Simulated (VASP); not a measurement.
# BaTiO3 (Pm-3m) in VASP: single point with PBE

Aim: the single point of BaTiO3 with PBE.

All numbers are computed with VASP 6.6.1; they aren't measurements. Logs are shortened: lines on timing, memory, paths and dates and some standing lists are left out, and cuts for length are marked.

**1. The structure**

The structure is cubic, space group Pm-3m (No. 221). The conventional cell has a = 4.059 Å, b = 4.059 Å, c = 4.059 Å, α = 90.00°, β = 90.00°, γ = 90.00°. Ba (site symmetry m-3m) is surrounded by 12 O at 2.87 Å. Around Ti (site symmetry m-3m) lie 6 O at 2.03 Å. Around O (site symmetry 4/mmm) lie 2 Ti at 2.03 Å.

**2. Single point, PBE**

INCAR reads:

```
ALGO = Normal ; EDIFF = 1E-6
ENCUT = 520 ; GGA = PE
ISIF = 2 ; ISMEAR = 0
LASPH = True ; LCHARG = True
LELF = True ; LREAL = False
LVHAR = True ; LWAVE = False
NBANDS = 28 ; NELM = 80
PREC = Accurate ; SIGMA = 0.01
```

KPOINTS reads:

```
k-points
0
Gamma
  6 6 6
```

POSCAR reads:

```
BaTiO3
1.0
    4.0587165717      0.0000000000      0.0000000000
    0.0000000000      4.0587165717      0.0000000000
    0.0000000000      0.0000000000      4.0587165717
Ba Ti O
1 1 3
Direct
    0.5000000000      0.5000000000      0.5000000000
    0.0000000000      0.0000000000      0.0000000000
    0.0000000000      0.0000000000      0.5000000000
    0.0000000000      0.5000000000      0.0000000000
    0.5000000000      0.0000000000      0.0000000000
```

Potentials or basis: VASP PAW PBE potentials, release 64 (Ba_sv, Ti_sv, O).

The run is started by

```bash
cat potpaw_PBE.64/Ba_sv/POTCAR potpaw_PBE.64/Ti_sv/POTCAR potpaw_PBE.64/O/POTCAR > POTCAR
mpirun -np 1 vasp_std > vasp.out
```

OUTCAR:

```text
EDIFF = 1E-6
   ENCUT = 520
   GGA = PE
   ISIF = 2
   ISMEAR = 0
   LASPH = True
   LREAL = False
   NELM = 80
   PREC = Accurate

 ion  position               nearest neighbor table
   1  0.500  0.500  0.500-   3 2.87   4 2.87   5 2.87   4 2.87   5 2.87   3 2.87   5 2.87   5 2.87
                             3 2.87   4 2.87   4 2.87   3 2.87   2 3.51   2 3.51   2 3.51   2 3.51
   2  0.000  0.000  0.000-   3 2.03   4 2.03   5 2.03   3 2.03   4 2.03   5 2.03   1 3.51   1 3.51
                             1 3.51   1 3.51   1 3.51   1 3.51   1 3.51   1 3.51
   3  0.000  0.000  0.500-   2 2.03   2 2.03   1 2.87   1 2.87   1 2.87   1 2.87
   4  0.000  0.500  0.000-   2 2.03   2 2.03   1 2.87   1 2.87   1 2.87   1 2.87
   5  0.500  0.000  0.000-   2 2.03   2 2.03   1 2.87   1 2.87   1 2.87   1 2.87

  LATTYP: Found a simple cubic cell.
 ALAT       =     4.0587165717

  Lattice vectors:

 A1 = (   4.0587165717,   0.0000000000,   0.0000000000)
 A2 = (   0.0000000000,   4.0587165717,   0.0000000000)
 A3 = (   0.0000000000,   0.0000000000,   4.0587165717)

Analysis of symmetry for initial positions (statically):
=====================================================================
 Subroutine PRICEL returns:
 Original cell was already a primitive cell.

 Routine SETGRP: Setting up the symmetry group for a
 simple cubic supercell.

 Subroutine GETGRP returns: Found 48 space group operations
 (whereof 48 operations were pure point group operations)
 out of a pool of 48 trial point group operations.

The static configuration has the point symmetry O_h .

Analysis of symmetry for dynamics (positions and initial velocities):
=====================================================================
 Subroutine PRICEL returns:
 Original cell was already a primitive cell.

 Routine SETGRP: Setting up the symmetry group for a
 simple cubic supercell.

 Subroutine GETGRP returns: Found 48 space group operations
 (whereof 48 operations were pure point group operations)
 out of a pool of 48 trial point group operations.

The dynamic configuration has the point symmetry O_h .

 Subroutine INISYM returns: Found 48 space group operations
 (whereof 48 operations are pure point group operations),
 and found     1 'primitive' translations

[... 94 lines left out ...]
   NELM   =     80;   NELMIN=  2; NELMDL= -5     # of ELM steps
   EDIFF  = 0.1E-05   stopping-criterion for ELM
   LREAL  =      F    real-space projection
   EDIFFG = 0.1E-04   stopping-criterion for IOM
   NSW    =      0    number of steps for IOM
   IBRION =     -1    ionic relax: 0-MD 1-quasi-New 2-CG
   NFREE  =      0    steps in history (QN), initial steepest desc. (CG)
   ISIF   =      2    stress and relaxation
   ISYM   =      2    0-nonsym 1-usesym 2-fastsym
   POTIM  = 0.5000    time-step for ionic-motion
   TEBEG  =    0.0;   TEEND  =   0.0 temperature during run
   PSTRESS=    0.0 pullay stress
   NELECT =      40.0000    total number of electrons
   NUPDOWN=      -1.0000    fix difference up-down
   EMIN   =  10.00;   EMAX   =-10.00  energy-range for DOS
   EFERMI =   0.00;   METHOD = LEGACY
   ISMEAR =     0;   SIGMA  =   0.01  broadening in eV -4-tet -1-fermi 0-gaus
   EFERMI_NEDOS =   21; number of points for ismear=-14 and -15
   IALGO  =     38    algorithm
   IMIX   =      4    mixing-type and parameters
     AMIX     =   0.40;   BMIX     =  1.00
     AMIX_MAG =   1.60;   BMIX_MAG =  1.00
  volume/ion in A,a.u.               =      13.37        90.24
  Fermi-wavevector in a.u.,A,eV,Ry     =   1.379450  2.606783 25.890302  1.902884
  Thomas-Fermi vector in A             =   2.504419
   LORBIT       =      0    0 simple, 1 ext, 2 COOP (PROOUT), +10 PAW based schemes
   GGA     = PE    functional components
   LHFCALC =     F    Hartree Fock is set to
   AEXX    =    0.0000 exact exchange contribution
   IVDW    =     0    specifies the selected vdW correction
   LEPSILON=     F    determine dielectric tensor
   LRPA    =     F    only Hartree local field effects (RPA)
 non-spin polarized calculation
 Gauss-broadening in eV      SIGMA  =   0.01
  energy-cutoff  :      520.00
  volume of cell :       66.86
 maximum number of plane-waves:      1856
   NGX = 15   NGY = 15   NGZ = 15

 number of electron      39.9999982 magnetization

 Free energy of the ion-electron system (eV)
  ---------------------------------------------------
  ext. energy  EPLUGINS =         0.00000000
  ---------------------------------------------------
  free energy    TOTEN  =       -39.97498522 eV

  energy without entropy =      -39.97498522  energy(sigma->0) =      -39.97498522

 E-fermi :   3.6161     XC(G=0): -11.0409

 val. band max:        3.5168963842   @ k =   0.5000   0.5000   0.5000
 cond. band min:       5.1763142842   @ k =   0.0000   0.0000   0.0000
 fundamental gap:      1.6594179000
 Fermi energy:         3.6161240034

 k-point     1 :       0.0000    0.0000    0.0000
  band No.  band energies     occupation
      1     -53.2959      2.00000
      2     -29.4855      2.00000
      3     -29.4855      2.00000
      4     -29.4855      2.00000
      5     -21.4001      2.00000
      6     -13.2776      2.00000
[... 609 lines left out ...]
     27      10.7424      0.00000
     28      10.7424      0.00000

------------------------ aborting loop because EDIFF is reached ----------------------------------------

  FORCE on cell =-STRESS in cart. coord.  units (eV):
  Direction    XX          YY          ZZ          XY          YZ          ZX
  --------------------------------------------------------------------------------------
  -------------------------------------------------------------------------------------
  Total       -1.2183927     -1.2183927     -1.2183927     -0.0000000     -0.0000000      0.0000000
  in kB      -29.1965598    -29.1965598    -29.1965598     -0.0000000     -0.0000000      0.0000000
  external PRESSURE =     -29.1965598 kB  Pullay stress =       0.0000000 kB

 VOLUME and BASIS-vectors are now :
 -----------------------------------------------------------------------------
  energy-cutoff  :      520.00
  volume of cell :       66.86
      direct lattice vectors                 reciprocal lattice vectors
     4.058716572  0.000000000  0.000000000     0.246383304  0.000000000  0.000000000
     0.000000000  4.058716572  0.000000000     0.000000000  0.246383304  0.000000000
     0.000000000  0.000000000  4.058716572     0.000000000  0.000000000  0.246383304

 POSITION                                       TOTAL-FORCE (eV/Angst)
 -----------------------------------------------------------------------------------
      2.02936      2.02936      2.02936         0.000000      0.000000      0.000000
      0.00000      0.00000      0.00000         0.000000      0.000000      0.000000
      0.00000      0.00000      2.02936         0.000000      0.000000      0.000000
      0.00000      2.02936      0.00000         0.000000      0.000000      0.000000
      2.02936      0.00000      0.00000         0.000000      0.000000      0.000000
 -----------------------------------------------------------------------------------
    total drift:                               -0.000000     -0.000000      0.000000

  FREE ENERGIE OF THE ION-ELECTRON SYSTEM (eV)
  ---------------------------------------------------
  free  energy   TOTEN  =       -39.9749852244 eV

  energy  without entropy=      -39.9749852244  energy(sigma->0) =      -39.97498522
```

OSZICAR:

```text
N       E                     dE             d eps       ncg     rms          rms(c)
DAV:   1     0.416886681812E+03    0.41689E+03   -0.20246E+04  1120   0.151E+03
DAV:   2    -0.807376107639E+01   -0.42496E+03   -0.40366E+03  1300   0.409E+02
DAV:   3    -0.492696325970E+02   -0.41196E+02   -0.40795E+02  1344   0.132E+02
DAV:   4    -0.511350844586E+02   -0.18655E+01   -0.18616E+01  1752   0.247E+01
DAV:   5    -0.511735642734E+02   -0.38480E-01   -0.38473E-01  1424   0.322E+00    0.221E+01
DAV:   6    -0.403224518201E+02    0.10851E+02   -0.58388E+01  1568   0.641E+01    0.101E+01
DAV:   7    -0.401959627420E+02    0.12649E+00   -0.11109E+01  1468   0.238E+01    0.629E+00
DAV:   8    -0.399979973800E+02    0.19797E+00   -0.59853E-01  1340   0.630E+00    0.368E+00
DAV:   9    -0.400297422404E+02   -0.31745E-01   -0.59001E-01  1600   0.677E+00    0.211E+00
DAV:  10    -0.399825568992E+02    0.47185E-01   -0.30665E-01  1304   0.516E+00    0.679E-01
DAV:  11    -0.399751856726E+02    0.73712E-02   -0.34879E-02  1364   0.118E+00    0.235E-01
DAV:  12    -0.399752995651E+02   -0.11389E-03   -0.44118E-03  1324   0.616E-01    0.147E-01
DAV:  13    -0.399749981912E+02    0.30137E-03   -0.12058E-03  1400   0.328E-01    0.434E-02
DAV:  14    -0.399749848281E+02    0.13363E-04   -0.68248E-05  1480   0.575E-02    0.151E-02
DAV:  15    -0.399749849594E+02   -0.13126E-06   -0.11474E-05  1376   0.284E-02    0.415E-03
DAV:  16    -0.399749852244E+02   -0.26497E-06   -0.86051E-07   804   0.620E-03
   1 F= -.39974985E+02 E0= -.39974985E+02  d E =-.135811E-46
```

Run time: 34 s. Hardware: 1 thread of AMD EPYC 7R13 (Zen 3), shared host; peak memory 0.16 GiB.

Results:

- Free energy: -39.9750 eV
- Pressure: -2.9 GPa
- Band gap on the k mesh: 1.66 eV, indirect (least direct gap 1.84 eV)

Caveat: spin-orbit coupling is left out, which moves the levels of the heavy elements.
